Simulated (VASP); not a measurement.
# TlGe (Cmcm) in VASP: single point with PBE

Aim: the single point of TlGe with PBE.

All numbers are computed with VASP 6.6.1; they aren't measurements. Logs are shortened: lines on timing, memory, paths and dates and some standing lists are left out, and cuts for length are marked.

### Step 1. The cell of the first run

Symmetry: Cmcm, No. 63, orthorhombic system. Conventional cell: a = 3.728 Å, b = 9.393 Å, c = 3.510 Å, α = 90.00°, β = 90.00°, γ = 90.00°. Within 3.8 Å of Tl (site symmetry m2m) lie 7 Ge at 2.57 to 2.83 Å and 10 Tl at 3.11 to 3.73 Å. Within 3.2 Å of Ge (site symmetry m2m) lie 2 Ge at 2.43 Å and 7 Tl at 2.57 to 2.83 Å.

### Step 2. Single point, PBE (Sc replaced by Tl, lengths x 0.948, strained)

INCAR

```
  ALGO = Normal
  EDIFF = 1E-6
  ENCUT = 520
  GGA = PE
  ISIF = 2
  ISMEAR = 0
  LASPH = T
  LCHARG = F
  LREAL = F
  LWAVE = F
  NBANDS = 35
  NELM = 100
  PREC = Accurate
  SIGMA = 0.1
```

KPOINTS

```
k-points
0
Gamma
  12 12 12
```

POSCAR

```
TlGe
1.0
    1.8641121851     -4.6962852019      0.0000000000
    1.8641121851      4.6962852019      0.0000000000
    0.0000000000      0.0000000000      3.5099656275
Tl Ge
2 2
Direct
    0.8630092700      0.1369907300      0.7500000000
    0.1369907300      0.8630092700      0.2500000000
    0.5895071700      0.4104928300      0.7500000000
    0.4104928300      0.5895071700      0.2500000000
```

Potentials or basis: VASP PAW PBE potentials, release 64 (Tl_d, Ge_d).

The run is started by

```console
$ cat potpaw_PBE.64/Tl_d/POTCAR potpaw_PBE.64/Ge_d/POTCAR > POTCAR
$ mpirun -np 1 vasp_std > vasp.out
```

OUTCAR:

```text
EDIFF = 1E-6
   ENCUT = 520
   GGA = PE
   ISIF = 2
   ISMEAR = 0
   LASPH = T
   LREAL = F
   NELM = 100
   PREC = Accurate

 ion  position               nearest neighbor table
   1  0.863  0.137  0.750-   3 2.57   4 2.60   4 2.60   4 2.60   4 2.60   3 2.83   3 2.83   2 3.11
                             2 3.11   2 3.33   2 3.33   2 3.33   2 3.33
   2  0.137  0.863  0.250-   4 2.57   3 2.60   3 2.60   3 2.60   3 2.60   4 2.83   4 2.83   1 3.11
                             1 3.11   1 3.33   1 3.33   1 3.33   1 3.33
   3  0.590  0.410  0.750-   4 2.43   4 2.43   1 2.57   2 2.60   2 2.60   2 2.60   2 2.60   1 2.83
                             1 2.83
   4  0.410  0.590  0.250-   3 2.43   3 2.43   2 2.57   1 2.60   1 2.60   1 2.60   1 2.60   2 2.83
                             2 2.83

  LATTYP: Found a base centered orthorhombic cell.
 ALAT       =     3.7282243702
 B/A-ratio  =     2.5193146847
 C/A-ratio  =     0.9414577233

  Lattice vectors:

 A1 = (   1.8641121851,  -4.6962852019,   0.0000000000)
 A2 = (   1.8641121851,   4.6962852019,   0.0000000000)
 A3 = (   0.0000000000,   0.0000000000,   3.5099656275)

Analysis of symmetry for initial positions (statically):
=====================================================================
 Subroutine PRICEL returns:
 Original cell was already a primitive cell.

 Routine SETGRP: Setting up the symmetry group for a
 base centered orthorhombic supercell.

 Subroutine GETGRP returns: Found  8 space group operations
 (whereof  4 operations were pure point group operations)
 out of a pool of  8 trial point group operations.

The static configuration has the point symmetry C_2h.
 The point group associated with its full space group is D_2h.

Analysis of symmetry for dynamics (positions and initial velocities):
=====================================================================
 Subroutine PRICEL returns:
 Original cell was already a primitive cell.

 Routine SETGRP: Setting up the symmetry group for a
 base centered orthorhombic supercell.

 Subroutine GETGRP returns: Found  8 space group operations
 (whereof  4 operations were pure point group operations)
 out of a pool of  8 trial point group operations.

The dynamic configuration has the point symmetry C_2h.
 The point group associated with its full space group is D_2h.

 Subroutine INISYM returns: Found  8 space group operations
 (whereof  4 operations are pure point group operations),
 and found     1 'primitive' translations

----------------------------------------------------------------------------------------

                                     Primitive cell

  volume of cell :      61.4553

  direct lattice vectors                    reciprocal lattice vectors
     1.864112185 -4.696285202  0.000000000     0.268224200 -0.106467128  0.000000000
     1.864112185  4.696285202  0.000000000     0.268224200  0.106467128  0.000000000
     0.000000000  0.000000000  3.509965628     0.000000000  0.000000000  0.284903075

  length of vectors
     5.052722923  5.052722923  3.509965628     0.288581827  0.288581827  0.284903075

  position of ions in fractional coordinates (direct lattice)
     0.863009270  0.136990730  0.750000000
     0.136990730  0.863009270  0.250000000
     0.589507170  0.410492830  0.750000000
     0.410492830  0.589507170  0.250000000

  ion indices of the primitive-cell ions
   primitive index   ion index
                 1           1
                 2           2
                 3           3
                 4           4

----------------------------------------------------------------------------------------

 KPOINTS: k-points

Automatic generation of k-mesh.
 Grid dimensions read from file:
 generate k-points for:   12   12   12

 Generating k-lattice:

  Cartesian coordinates                     Fractional coordinates (reciprocal lattice)
     0.022352017 -0.008872261  0.000000000     0.083333333 -0.000000000  0.000000000
     0.022352017  0.008872261  0.000000000    -0.000000000  0.083333333  0.000000000
     0.000000000  0.000000000  0.023741923     0.000000000  0.000000000  0.083333333

  Length of vectors
     0.024048486  0.024048486  0.023741923

  Shift w.r.t. Gamma in fractional coordinates (k-lattice)
     0.000000000  0.000000000  0.000000000

 Subroutine IBZKPT returns following result:
 ===========================================

 Found    301 irreducible k-points:

 Following reciprocal coordinates:
            Coordinates               Weight
  0.000000  0.000000  0.000000      1.000000
  0.083333  0.000000  0.000000      4.000000
  0.166667  0.000000  0.000000      4.000000
  0.250000  0.000000  0.000000      4.000000
  0.333333  0.000000  0.000000      4.000000
  0.416667  0.000000  0.000000      4.000000
[... 16 lines left out ...]
  0.500000  0.166667  0.000000      4.000000
 -0.416667  0.166667  0.000000      4.000000
 [... further k-points ...]
   k-points           NKPTS =    301   k-points in BZ     NKDIM =    301   number of bands    NBANDS=     35
   number of dos      NEDOS =    301   number of ions     NIONS =      4
   total plane-waves  NPLWV =  44800
   dimension x,y,z NGX =    40 NGY =   40 NGZ =   28
   dimension x,y,z NGXF=    80 NGYF=   80 NGZF=   56
   ions per type =               2   2
   NGX,Y,Z   is equivalent  to a cutoff of  13.16, 13.16, 13.26 a.u.
   NGXF,Y,Z  is equivalent  to a cutoff of  26.32, 26.32, 26.52 a.u.
 SYSTEM =  unknown system
   PREC   = accura    normal or accurate (medium, high low for compatibility)
   ISTART =      0    job   : 0-new  1-cont  2-samecut
   ICHARG =      2    charge: 1-file 2-atom 10-const
   ISPIN  =      1    spin polarized calculation?
   LNONCOLLINEAR =      F non collinear calculations
   LSORBIT =      F    spin-orbit coupling
   LASPH  =      T    aspherical Exc in radial PAW
   ENCUT  =  520.0 eV  38.22 Ry    6.18 a.u.   9.39  9.39  6.53*2*pi/ulx,y,z
   NELM   =    100;   NELMIN=  2; NELMDL= -5     # of ELM steps
   EDIFF  = 0.1E-05   stopping-criterion for ELM
   LREAL  =      F    real-space projection
   EDIFFG = 0.1E-04   stopping-criterion for IOM
   NSW    =      0    number of steps for IOM
   IBRION =     -1    ionic relax: 0-MD 1-quasi-New 2-CG
   NFREE  =      0    steps in history (QN), initial steepest desc. (CG)
   ISIF   =      2    stress and relaxation
   ISYM   =      2    0-nonsym 1-usesym 2-fastsym
   POTIM  = 0.5000    time-step for ionic-motion
   TEBEG  =    0.0;   TEEND  =   0.0 temperature during run
   PSTRESS=    0.0 pullay stress
   NELECT =      54.0000    total number of electrons
   NUPDOWN=      -1.0000    fix difference up-down
   EMIN   =  10.00;   EMAX   =-10.00  energy-range for DOS
   EFERMI =   0.00;   METHOD = LEGACY
   ISMEAR =     0;   SIGMA  =   0.10  broadening in eV -4-tet -1-fermi 0-gaus
   EFERMI_NEDOS =   21; number of points for ismear=-14 and -15
   IALGO  =     38    algorithm
   IMIX   =      4    mixing-type and parameters
     AMIX     =   0.40;   BMIX     =  1.00
     AMIX_MAG =   1.60;   BMIX_MAG =  1.00
  volume/ion in A,a.u.               =      15.36       103.68
  Fermi-wavevector in a.u.,A,eV,Ry     =   1.568025  2.963137 33.452674  2.458702
  Thomas-Fermi vector in A             =   2.670118
   LORBIT       =      0    0 simple, 1 ext, 2 COOP (PROOUT), +10 PAW based schemes
   GGA     = PE    functional components
   LHFCALC =     F    Hartree Fock is set to
   AEXX    =    0.0000 exact exchange contribution
   IVDW    =     0    specifies the selected vdW correction
   LEPSILON=     F    determine dielectric tensor
   LRPA    =     F    only Hartree local field effects (RPA)
 non-spin polarized calculation
 Gauss-broadening in eV      SIGMA  =   0.10
  energy-cutoff  :      520.00
  volume of cell :       61.46
 maximum number of plane-waves:      1679
 NGX is ok and might be reduce to    40
   NGX = 19   NGY = 19   NGZ = 13

 number of electron      53.9999990 magnetization

 Free energy of the ion-electron system (eV)
  ---------------------------------------------------
  ext. energy  EPLUGINS =         0.00000000
  ---------------------------------------------------
  free energy    TOTEN  =        -6.23156006 eV

  energy without entropy =       -6.22472440  energy(sigma->0) =       -6.22814223

 E-fermi :  12.8808     XC(G=0): -12.9571

 val. band max:       12.8799087893   @ k =   0.5000   0.3333   0.0000
 cond. band min:      12.8832662478   @ k =  -0.1667   0.1667   0.1667
 fundamental gap:      0.0033574585
 Fermi energy:        12.8807701265

 k-point     1 :       0.0000    0.0000    0.0000
  band No.  band energies     occupation
      1     -12.7720      2.00000
      2     -12.7083      2.00000
      3     -12.6704      2.00000
      4     -12.6539      2.00000
      5     -12.6131      2.00000
      6     -12.5517      2.00000
[... 27 lines left out ...]
     34      20.7631      0.00000
     35      22.9546      0.00000

 k-point     2 :       0.0833    0.0000    0.0000
  band No.  band energies     occupation
      1     -12.7717      2.00000
      2     -12.7078      2.00000
      3     -12.6692      2.00000
      4     -12.6532      2.00000
      5     -12.6138      2.00000
      6     -12.5508      2.00000
[... 27 lines left out ...]
     34      20.5867      0.00000
     35      22.8413      0.00000

 k-point     3 :       0.1667    0.0000    0.0000
  band No.  band energies     occupation
      1     -12.7709      2.00000
      2     -12.7066      2.00000
      3     -12.6657      2.00000
      4     -12.6512      2.00000
      5     -12.6157      2.00000
      6     -12.5482      2.00000
[... 27 lines left out ...]
     34      20.7471      0.00000
     35      22.1767      0.00000
[... 723 lines left out ...]
 k-point    23 :       0.5000    0.1667    0.0000
  band No.  band energies     occupation
      1     -12.7671      2.00000
      2     -12.7026      2.00000
      3     -12.6574      2.00000
      4     -12.6464      2.00000
      5     -12.6237      2.00000
      6     -12.5402      2.00000
[... 27 lines left out ...]
     34      20.3189      0.00000
     35      21.1691      0.00000

 k-point    24 :      -0.4167    0.1667    0.0000
  band No.  band energies     occupation
      1     -12.7676      2.00000
      2     -12.7041      2.00000
      3     -12.6624      2.00000
      4     -12.6494      2.00000
      5     -12.6220      2.00000
      6     -12.5436      2.00000
[... 27 lines left out ...]
     34      20.6465      0.00000
     35      21.2617      0.00000

 [... further k-points ...]

------------------------ aborting loop because EDIFF is reached ----------------------------------------

  FORCE on cell =-STRESS in cart. coord.  units (eV):
  Direction    XX          YY          ZZ          XY          YZ          ZX
  --------------------------------------------------------------------------------------
  -------------------------------------------------------------------------------------
  Total       31.6355453     32.0915279     28.5290036      0.0000000      0.0000000      0.0000000
  in kB      824.7580052    836.6457509    743.7685626      0.0000000      0.0000000      0.0000000
  external PRESSURE =     801.7241062 kB  Pullay stress =       0.0000000 kB

 VOLUME and BASIS-vectors are now :
 -----------------------------------------------------------------------------
  energy-cutoff  :      520.00
  volume of cell :       61.46
      direct lattice vectors                 reciprocal lattice vectors
     1.864112185 -4.696285202  0.000000000     0.268224200 -0.106467128  0.000000000
     1.864112185  4.696285202  0.000000000     0.268224200  0.106467128  0.000000000
     0.000000000  0.000000000  3.509965628     0.000000000  0.000000000  0.284903075

 POSITION                                       TOTAL-FORCE (eV/Angst)
 -----------------------------------------------------------------------------------
      1.86411     -3.40959      2.63247         0.000000      1.309265      0.000000
      1.86411      3.40959      0.87749         0.000000     -1.309265      0.000000
      1.86411     -0.84070      2.63247         0.000000     -0.440201      0.000000
      1.86411      0.84070      0.87749         0.000000      0.440201     -0.000000
 -----------------------------------------------------------------------------------
    total drift:                                0.000000      0.000000      0.000000

  FREE ENERGIE OF THE ION-ELECTRON SYSTEM (eV)
  ---------------------------------------------------
  free  energy   TOTEN  =        -6.2315600643 eV

  energy  without entropy=       -6.2247244036  energy(sigma->0) =       -6.22814223
```

Run time: 8.4 min. Hardware: 1 thread of Intel Xeon Platinum 8259CL at 2.50GHz (Skylake/Cascade Lake), shared host; peak memory 0.61 GiB.

Results:

```
Free energy            : -6.2316 eV
Pressure               : 80.2 GPa
Largest force          : 1.309 eV/Å
Band gap on the k mesh : zero (bands 27 and 28 overlap by 6.51 eV)
```

Forces on the atoms (eV/Å):
```
Tl   0.000  1.309  0.000
Tl   0.000 -1.309  0.000
Ge   0.000 -0.440  0.000
Ge   0.000  0.440  0.000
```

Caveat: the cell differs from its parent crystal (Sc replaced by Tl, lengths x 0.948, strained); the stress differs along the axes, from 74 to 84 GPa; spin-orbit coupling is left out, which moves the levels of the heavy elements; forces of over 1 eV/Å act on the atoms, so gaps and moduli don't describe the material at rest.
